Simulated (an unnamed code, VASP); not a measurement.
# TiSe2: VASP beside the unnamed code, part 2 of 2

Aim: how closely do two programs agree when they are given the same cell, functional and k mesh?

VASP 6.6.1 and the unnamed code.

So far: The structure; the unnamed code: zone-centre phonons, PBEsol.

### 3. VASP: zone-centre phonons, PBEsol

Level of this step: PBEsol, no spin polarisation; plane waves and PAW (Se, Ti_sv) (VASP).

The same cell, functional, mesh and smearing now go to VASP, with its own data sets and cutoff.

Lines of VASP's logs that name or quote its potential files are left out.

INCAR

```
SYSTEM = TiSe2
PREC = Accurate
ENCUT = 500
EDIFF = 1E-08
NELM = 100
ISMEAR = 0
SIGMA = 0.05
LREAL = .FALSE.
ALGO = Normal
GGA = PS
NBANDS = 18
LASPH = .TRUE.
LORBIT = 11
LWAVE = .FALSE.
LCHARG = .FALSE.
KPAR = 4
IBRION = 8
ISIF = 2
```

POSCAR

```
TiSe2
1.0
    3.4756418301      0.0000000000      0.0000000000
   -1.7378209150      3.0099941194      0.0000000000
    0.0000000000      0.0000000000      5.9355427400
Se Ti
2 1
Direct
    0.6666666667      0.3333333333      0.7392307447
    0.3333333333      0.6666666667      0.2607692553
    0.0000000000      0.0000000000      0.0000000000
```

KPOINTS

```
Automatic mesh
0
Gamma
14 14 8
0 0 0
```

The projector-augmented-wave data sets are Se and Ti_sv (PBE family, release 64).

Run with:

```
$ mpirun -np 4 vasp_std
```

Numbers of over 12 decimals in the logs are rounded to 6 here.

The log of the run:

```text
[banner, memory and clock lines left out]
running    4 mpi-ranks, on    1 nodes
 distrk:  each k-point on    1 cores,    4 groups
 distr:  one band on    1 cores,    1 groups

 POSCAR found type information on POSCAR SeTi
 POSCAR found :  2 types and       3 ions
|                                                                             |
|               ----> ADVICE to this user running VASP <----                  |
|                                                                             |
|     You enforced a specific xc type in the INCAR file but a different       |
|     [... a line on the potential file left out ...]
|     I HOPE YOU KNOW WHAT YOU ARE DOING!                                     |
|                                                                             |

 LDA part: xc-table for (Slater+PW92), standard interpolation
 POSCAR, INCAR and KPOINTS ok, starting setup
 FFT: planning ... GRIDC
 FFT: planning ... GRID_SOFT
 FFT: planning ... GRID
 WAVECAR not read
 entering main loop
       N       E                     dE             d eps       ncg     rms          rms(c)
DAV:   1     0.196453679327E+03    0.19645E+03   -0.11257E+04  6048   0.128E+03
DAV:   2    -0.254711752851E+01   -0.19900E+03   -0.19382E+03  6378   0.332E+02
DAV:   3    -0.216595973432E+02   -0.19112E+02   -0.18630E+02  8752   0.969E+01
DAV:   4    -0.223802106073E+02   -0.72061E+00   -0.71909E+00  7794   0.174E+01
DAV:   5    -0.224040976749E+02   -0.23887E-01   -0.23879E-01  8970   0.289E+00    0.127E+01
DAV:   6    -0.210289557400E+02    0.13751E+01   -0.32520E+01  6792   0.437E+01    0.105E+01
DAV:   7    -0.197360002885E+02    0.12930E+01   -0.20771E+01  7740   0.313E+01    0.489E+00
DAV:   8    -0.195044585205E+02    0.23154E+00   -0.27280E+00  6700   0.129E+01    0.190E+00
DAV:   9    -0.194611268803E+02    0.43332E-01   -0.31625E-01  6906   0.435E+00    0.438E-01
DAV:  10    -0.194619672689E+02   -0.84039E-03   -0.16307E-02  7590   0.102E+00    0.221E-01
DAV:  11    -0.194623657561E+02   -0.39849E-03   -0.11740E-02  8968   0.708E-01    0.197E-01
DAV:  12    -0.194616929418E+02    0.67281E-03   -0.36148E-03  8146   0.399E-01    0.311E-02
DAV:  13    -0.194617024228E+02   -0.94810E-05   -0.51627E-05  6812   0.617E-02    0.174E-02
DAV:  14    -0.194616983271E+02    0.40957E-05   -0.19070E-05  9012   0.293E-02    0.622E-03
DAV:  15    -0.194616980295E+02    0.29756E-06   -0.19524E-06  7022   0.783E-03    0.217E-03
DAV:  16    -0.194616980413E+02   -0.11784E-07   -0.19028E-07  7254   0.310E-03    0.577E-04
DAV:  17    -0.194616980106E+02    0.30661E-07   -0.21318E-08  5380   0.114E-03    0.632E-04
DAV:  18    -0.194616980180E+02   -0.73710E-08   -0.15692E-08  3894   0.893E-04
   1 F= -.19461698E+02 E0= -.19461107E+02  d E =-.118157E-02
 Linear response reoptimize wavefunctions to high precision
DAV:   1    -0.194616980156E+02    0.24429E-08   -0.12493E-09  5246   0.263E-04
DAV:   2    -0.194616980156E+02    0.31832E-11   -0.90033E-11  3718   0.920E-05
 Linear response DOF=           4
 Linear response progress:
  Degree of freedom:   1/  4
       N       E                     dE             d eps       ncg     rms          rms(c)
RMM:   1    -0.806631007617E-01   -0.80663E-01   -0.84814E-03 69743   0.149E+00
RMM:   2    -0.756887807554E-01    0.49743E-02   -0.41870E-03 53706   0.382E-01    0.750E-02
RMM:   3    -0.759899304752E-01   -0.30115E-03   -0.12379E-03 64315   0.153E-01    0.426E-02
RMM:   4    -0.764181497213E-01   -0.42822E-03   -0.35234E-04 64765   0.864E-02    0.838E-03
RMM:   5    -0.764158518303E-01    0.22979E-05   -0.99100E-05 71333   0.373E-02    0.539E-03
RMM:   6    -0.764259364113E-01   -0.10085E-04   -0.16349E-05 71299   0.159E-02    0.168E-03
RMM:   7    -0.764256403780E-01    0.29603E-06   -0.24025E-06 70485   0.733E-03    0.117E-03
RMM:   8    -0.764266582099E-01   -0.10178E-05   -0.17731E-06 69643   0.365E-03    0.667E-04
RMM:   9    -0.764294362759E-01   -0.27781E-05    0.11207E-07 72112   0.203E-03    0.130E-04
RMM:  10    -0.764282280568E-01    0.12082E-05    0.31044E-07 72661   0.109E-03    0.158E-04
RMM:  11    -0.764287143142E-01   -0.48626E-06   -0.69184E-07 73362   0.646E-04    0.335E-05
RMM:  12    -0.764287346991E-01   -0.20385E-07   -0.16920E-08 75069   0.386E-04    0.181E-05
RMM:  13    -0.764287641412E-01   -0.29442E-07   -0.23657E-07 75224   0.262E-04    0.814E-06
RMM:  14    -0.764287856916E-01   -0.21550E-07   -0.85734E-08 75155   0.201E-04    0.426E-06
RMM:  15    -0.764287805007E-01    0.51909E-08   -0.16828E-07 74850   0.167E-04    0.339E-06
RMM:  16    -0.764287815139E-01   -0.10132E-08   -0.44341E-08 75428   0.149E-04    0.364E-06
 first order change of Fermi-energy   0.45947E-04
 force on displaced ion       1 direction 1 :  -3.680  -0.001  -0.000
 Linear response progress:
  Degree of freedom:   2/  4
       N       E                     dE             d eps       ncg     rms          rms(c)
RMM:   1    -0.107968523977E+00   -0.10797E+00    0.10755E-02 14828   0.163E+00
RMM:   2    -0.101889044914E+00    0.60795E-02   -0.40969E-03 12099   0.386E-01    0.122E-01
RMM:   3    -0.102129988950E+00   -0.24094E-03   -0.11785E-03 12100   0.215E-01    0.110E-01
RMM:   4    -0.102165866730E+00   -0.35878E-04   -0.49875E-04 12731   0.144E-01    0.579E-02
RMM:   5    -0.102368149555E+00   -0.20228E-03   -0.15107E-04 14121   0.648E-02    0.141E-02
RMM:   6    -0.102371470873E+00   -0.33213E-05   -0.42738E-05 14415   0.339E-02    0.691E-03
RMM:   7    -0.102375823246E+00   -0.43524E-05   -0.87697E-06 15231   0.155E-02    0.443E-03
RMM:   8    -0.102372721318E+00    0.31019E-05   -0.17617E-06 14382   0.820E-03    0.116E-03
RMM:   9    -0.102376549700E+00   -0.38284E-05   -0.33862E-06 14610   0.424E-03    0.712E-04
RMM:  10    -0.102376583939E+00   -0.34239E-07    0.23802E-06 15178   0.217E-03    0.327E-04
RMM:  11    -0.102376562402E+00    0.21537E-07   -0.11755E-06 14965   0.124E-03    0.121E-04
RMM:  12    -0.102376330691E+00    0.23171E-06   -0.14960E-07 14988   0.701E-04    0.135E-04
RMM:  13    -0.102376345058E+00   -0.14367E-07   -0.72080E-07 14986   0.415E-04    0.893E-05
RMM:  14    -0.102376314033E+00    0.31025E-07   -0.13494E-07 15315   0.297E-04    0.365E-05
RMM:  15    -0.102376278762E+00    0.35272E-07   -0.17670E-07 15108   0.211E-04    0.155E-05
RMM:  16    -0.102376271735E+00    0.70272E-08   -0.18686E-07 15864   0.160E-04    0.861E-06
RMM:  17    -0.102376267416E+00    0.43186E-08   -0.50509E-08 15167   0.140E-04    0.573E-06
 first order change of Fermi-energy  -0.83055E-01
 force on displaced ion       1 direction 3 :  -0.000   0.000  -8.973
 Linear response progress:
  Degree of freedom:   3/  4
       N       E                     dE             d eps       ncg     rms          rms(c)
RMM:   1    -0.726076611657E+00   -0.72608E+00    0.12557E+01 15486   0.134E+02
RMM:   2    -0.695034573481E+00    0.31042E-01   -0.33699E-01 26511   0.473E+00    0.222E-01
RMM:   3    -0.692042996349E+00    0.29916E-02   -0.24056E-02 30324   0.107E+00    0.111E-01
RMM:   4    -0.692057513108E+00   -0.14517E-04   -0.15237E-02 36121   0.499E-01    0.331E-02
RMM:   5    -0.693292239637E+00   -0.12347E-02   -0.95388E-04 37271   0.171E-01    0.132E-02
RMM:   6    -0.693738959190E+00   -0.44672E-03   -0.25715E-04 38173   0.728E-02    0.236E-03
RMM:   7    -0.693776634434E+00   -0.37675E-04   -0.54531E-05 39663   0.330E-02    0.194E-03
RMM:   8    -0.693801650285E+00   -0.25016E-04   -0.23871E-05 39221   0.169E-02    0.102E-03
RMM:   9    -0.693835422927E+00   -0.33773E-04   -0.11354E-05 39546   0.898E-03    0.192E-04
RMM:  10    -0.693836577457E+00   -0.11545E-05   -0.77911E-06 40967   0.530E-03    0.151E-04
RMM:  11    -0.693842420610E+00   -0.58432E-05   -0.57673E-06 39513   0.352E-03    0.588E-05
RMM:  12    -0.693842946312E+00   -0.52570E-06   -0.48705E-06 41092   0.252E-03    0.336E-05
RMM:  13    -0.693842841166E+00    0.10515E-06   -0.39144E-06 40927   0.192E-03    0.168E-05
RMM:  14    -0.693843575732E+00   -0.73457E-06   -0.34029E-06 39757   0.156E-03    0.117E-05
[...]
RMM:  19    -0.693843867236E+00   -0.27125E-06   -0.15747E-06 35775   0.835E-04    0.194E-05
RMM:  20    -0.693843838650E+00    0.28586E-07   -0.14291E-06 41112   0.754E-04    0.237E-05
RMM:  21    -0.693843868553E+00   -0.29903E-07   -0.12110E-06 41025   0.689E-04    0.275E-05
RMM:  22    -0.693843885601E+00   -0.17048E-07   -0.11137E-06 40073   0.637E-04    0.321E-05
RMM:  23    -0.693843901386E+00   -0.15785E-07   -0.96301E-07 38193   0.594E-04    0.342E-05
RMM:  24    -0.693843920812E+00   -0.19426E-07   -0.92207E-07 36831   0.554E-04    0.370E-05
RMM:  25    -0.693843937060E+00   -0.16248E-07   -0.80065E-07 34185   0.520E-04    0.398E-05
RMM:  26    -0.693843988288E+00   -0.51228E-07   -0.78761E-07 37217   0.492E-04    0.403E-05
 first order change of Fermi-energy  -0.16242E-04
 force on displaced ion       3 direction 1 :  -3.443   0.000   0.000
 Linear response progress:
  Degree of freedom:   4/  4
       N       E                     dE             d eps       ncg     rms          rms(c)
RMM:   1    -0.754385385997E+00   -0.75439E+00    0.18817E+01  6067   0.137E+02
RMM:   2    -0.721583451257E+00    0.32802E-01   -0.31711E-01 10064   0.439E+00    0.239E-01
RMM:   3    -0.718919003077E+00    0.26644E-02   -0.28334E-02 11764   0.104E+00    0.121E-01
RMM:   4    -0.719109213066E+00   -0.19021E-03   -0.17899E-02 13580   0.467E-01    0.445E-02
RMM:   5    -0.720020199159E+00   -0.91099E-03   -0.85452E-04 14321   0.153E-01    0.227E-02
RMM:   6    -0.720572370899E+00   -0.55217E-03   -0.25788E-04 13519   0.710E-02    0.937E-03
RMM:   7    -0.720661604044E+00   -0.89233E-04   -0.65796E-05 13833   0.351E-02    0.255E-03
RMM:   8    -0.720713784506E+00   -0.52180E-04   -0.33771E-05 15245   0.186E-02    0.826E-04
RMM:   9    -0.720707470356E+00    0.63142E-05   -0.20221E-05 15049   0.105E-02    0.379E-04
RMM:  10    -0.720715689601E+00   -0.82192E-05   -0.14559E-05 15255   0.688E-03    0.145E-04
RMM:  11    -0.720718209945E+00   -0.25203E-05   -0.14168E-05 15789   0.494E-03    0.169E-04
RMM:  12    -0.720722803265E+00   -0.45933E-05   -0.11667E-05 14612   0.387E-03    0.878E-05
RMM:  13    -0.720721019254E+00    0.17840E-05   -0.97694E-06 15606   0.312E-03    0.692E-05
RMM:  14    -0.720720856310E+00    0.16294E-06   -0.63816E-06 15439   0.264E-03    0.718E-05
[...]
RMM:  19    -0.720721895694E+00   -0.14382E-06   -0.37781E-06 15911   0.151E-03    0.120E-04
RMM:  20    -0.720721914930E+00   -0.19236E-07   -0.17295E-06 14267   0.139E-03    0.155E-04
RMM:  21    -0.720721984469E+00   -0.69539E-07   -0.26643E-06 15805   0.127E-03    0.170E-04
RMM:  22    -0.720722019298E+00   -0.34828E-07   -0.40316E-06 14281   0.118E-03    0.198E-04
RMM:  23    -0.720722119434E+00   -0.10014E-06   -0.61199E-06 16018   0.109E-03    0.212E-04
RMM:  24    -0.720722135974E+00   -0.16540E-07   -0.46722E-06 15798   0.101E-03    0.225E-04
RMM:  25    -0.720722207038E+00   -0.71064E-07   -0.42634E-06 15044   0.940E-04    0.240E-04
RMM:  26    -0.720722209636E+00   -0.25977E-08   -0.23239E-06 14923   0.878E-04    0.253E-04
 first order change of Fermi-energy   0.13394E-02
 force on displaced ion       3 direction 3 :  -0.000   0.000 -12.908
 Linear response finished
```

From OUTCAR (step 3):

```text
ion  position               nearest neighbor table
   1  0.667  0.333  0.739-   3 2.53   3 2.53   3 2.53
   2  0.333  0.667  0.261-   3 2.53   3 2.53   3 2.53
   3  0.000  0.000  0.000-   1 2.53   2 2.53   1 2.53   2 2.53   1 2.53   2 2.53

  LATTYP: Found a hexagonal cell.
 ALAT       =     3.4756418301
 C/A-ratio  =     1.7077544322

 Subroutine GETGRP returns: Found 12 space group operations
 (whereof 12 operations were pure point group operations)

The static configuration has the point symmetry D_3d.

 Found    168 irreducible k-points:

   k-points           NKPTS =    168   k-points in BZ     NKDIM =    168   number of bands    NBANDS=     18

   dimension x,y,z NGX =    28 NGY =   28 NGZ =   48
   dimension x,y,z NGXF=    56 NGYF=   56 NGZF=   96

   ENCUT  =  500.0 eV  36.75 Ry    6.06 a.u.   6.34  6.34 10.82*2*pi/ulx,y,z

   NELECT =      24.0000    total number of electrons

 k-points in reciprocal lattice and weights: Automatic mesh
   0.00000000  0.00000000  0.00000000       0.001
   0.07142857 -0.00000000  0.00000000       0.004
   0.14285714  0.00000000  0.00000000       0.004
   0.21428571 -0.00000000  0.00000000       0.004
   0.28571429  0.00000000  0.00000000       0.004
   0.35714286  0.00000000  0.00000000       0.004
   0.42857143 -0.00000000  0.00000000       0.004
   0.50000000 -0.00000000  0.00000000       0.002
   0.07142857  0.07142857  0.00000000       0.004
[...]
0.28571429  0.28571429  0.50000000       0.004
   0.35714286  0.28571429  0.50000000       0.004

 average (electrostatic) potential at core
       1 -52.7525       2 -52.7525       3 -76.1495

  Total       -0.0041038     -0.0041038      0.0337426     -0.0000000      0.0000000      0.0000000
  in kB       -0.1058860     -0.1058860      0.8706176     -0.0000000      0.0000000      0.0000000
  external PRESSURE =       0.2196152 kB  Pullay stress =       0.0000000 kB

  energy-cutoff  :      500.00
  volume of cell :       62.10
      direct lattice vectors                 reciprocal lattice vectors
     3.475641830  0.000000000  0.000000000     0.287716643  0.166113281  0.000000000
    -1.737820915  3.009994119  0.000000000     0.000000000  0.332226563  0.000000000
     0.000000000  0.000000000  5.935542740     0.000000000  0.000000000  0.168476590

 POSITION                                       TOTAL-FORCE (eV/Angst)
 -----------------------------------------------------------------------------------
      1.73782      1.00333      4.38774        -0.000000      0.000000      0.000007
     -0.00000      2.00666      1.54781         0.000000     -0.000000     -0.000007
      0.00000      0.00000      0.00000        -0.000000      0.000000      0.000000
 -----------------------------------------------------------------------------------
    total drift:                               -0.000000      0.000000      0.000000

 Eigenvectors and eigenvalues of the dynamical matrix
 ----------------------------------------------------

   1 f  =    9.266103 THz    58.220640 2PiTHz  309.083912 cm-1    38.321504 meV
             X         Y         Z           dx          dy          dz
      1.737821  1.003331  4.387736     0.000000    0.000000   -0.341030
     -0.000000  2.006663  1.547807     0.000000    0.000000   -0.341030
      0.000000  0.000000  0.000000    -0.000000   -0.000000    0.876012

   2 f  =    5.964368 THz    37.475229 2PiTHz  198.949899 cm-1    24.666633 meV
             X         Y         Z           dx          dy          dz
      1.737821  1.003331  4.387736     0.000000    0.000000    0.707107
     -0.000000  2.006663  1.547807    -0.000000    0.000000   -0.707107
      0.000000  0.000000  0.000000    -0.000000   -0.000000    0.000000

   3 f  =    4.782606 THz    30.050003 2PiTHz  159.530580 cm-1    19.779262 meV
             X         Y         Z           dx          dy          dz
      1.737821  1.003331  4.387736    -0.096124   -0.326520    0.000000
     -0.000000  2.006663  1.547807    -0.096124   -0.326520   -0.000000
      0.000000  0.000000  0.000000     0.247535    0.840843    0.000000

   4 f  =    4.782606 THz    30.050003 2PiTHz  159.530580 cm-1    19.779262 meV
             X         Y         Z           dx          dy          dz
      1.737821  1.003331  4.387736    -0.326520    0.096124    0.000000
     -0.000000  2.006663  1.547807    -0.326520    0.096124   -0.000000
      0.000000  0.000000  0.000000     0.840843   -0.247535   -0.000000

   5 f  =    4.181041 THz    26.270257 2PiTHz  139.464523 cm-1    17.291389 meV
             X         Y         Z           dx          dy          dz
      1.737821  1.003331  4.387736    -0.199691   -0.678324   -0.000000
     -0.000000  2.006663  1.547807     0.199691    0.678324    0.000000
      0.000000  0.000000  0.000000     0.000000   -0.000000   -0.000000

   6 f  =    4.181041 THz    26.270257 2PiTHz  139.464523 cm-1    17.291389 meV
             X         Y         Z           dx          dy          dz
      1.737821  1.003331  4.387736     0.678324   -0.199691   -0.000000
     -0.000000  2.006663  1.547807    -0.678324    0.199691    0.000000
      0.000000  0.000000  0.000000    -0.000000    0.000000    0.000000

   7 f/i=    0.000550 THz     0.003456 2PiTHz    0.018349 cm-1     0.002275 meV
             X         Y         Z           dx          dy          dz
      1.737821  1.003331  4.387736    -0.000000    0.000000    0.619434
     -0.000000  2.006663  1.547807    -0.000000    0.000000    0.619434
      0.000000  0.000000  0.000000    -0.000000    0.000000    0.482289

   8 f/i=    0.005343 THz     0.033572 2PiTHz    0.178227 cm-1     0.022097 meV
             X         Y         Z           dx          dy          dz
      1.737821  1.003331  4.387736    -0.573173    0.235833   -0.000000
     -0.000000  2.006663  1.547807    -0.573173    0.235833   -0.000000
      0.000000  0.000000  0.000000    -0.445154    0.183160   -0.000000

   9 f/i=    0.005343 THz     0.033572 2PiTHz    0.178227 cm-1     0.022097 meV
             X         Y         Z           dx          dy          dz
      1.737821  1.003331  4.387736     0.235833    0.573173   -0.000000
     -0.000000  2.006663  1.547807     0.235833    0.573173   -0.000000
      0.000000  0.000000  0.000000     0.183160    0.445154   -0.000000

 ELASTIC MODULI CONTR FROM IONIC RELAXATION (kBar)
 Direction    XX          YY          ZZ          XY          YZ          ZX
 --------------------------------------------------------------------------------
 XX        -334.5709   -229.1278   -535.7416     -0.0000    178.2436      0.0000
 YY        -229.1278   -334.5709   -535.7416     -0.0000   -178.2436     -0.0000
 ZZ        -535.7416   -535.7416  -1018.3421     -0.0000      0.0000     -0.0000
 XY          -0.0000     -0.0000     -0.0000    -52.7216     -0.0000    161.9064
 YZ         178.2436   -178.2436      0.0000     -0.0000   -602.6147     -0.0000
 ZX           0.0000     -0.0000     -0.0000    161.9064     -0.0000   -497.2098
 --------------------------------------------------------------------------------
```

This run has no spin polarisation, although Ti can carry a moment.

### 4. Differences

Known differences besides the PAW data sets themselves: the data sets hold 44 valence electrons in the unnamed code (default PAW (the set named soft_2) files) and 24 in VASP; the cutoff is 420 eV in the unnamed code and 500 eV in VASP; the unnamed code makes its cores anew for this functional, VASP keeps those of its PBE data sets. Total energies have different zeros and are not compared.

Compared:

```csv
quantity,unnamed code,VASP,difference
mode 4 to 5 (cm⁻¹),139.1,139.5,-0.30 %
mode 6 to 7 (cm⁻¹),157.4,159.5,-1.34 %
mode 8 (cm⁻¹),198.7,198.9,-0.15 %
mode 9 (cm⁻¹),307.8,309.1,-0.41 %
```

### 5. Results

```
difference in mode 6 to 7 (zone-centre phonons, PBEsol) : -1.3 %
```

The difference in mode 6 to 7 is -1.3 % (zone-centre phonons, PBEsol), within the 3 % picked in this series as the mark of a large difference. How closely two codes agree says nothing of how well the functional describes the real material.

[Lines on the potential files, build, host, timing and source positions are cut from VASP's logs without a mark.]

[Logs are printed without paths, hosts, clocks, repeated set-up lines and the standing remarks that a program may print on its own settings, such as how far it seeks lower states.]

[Hosts, paths, dates, database ids (printed as entryN), source tags and the programs' standing remarks are cut or masked in the printed files.]
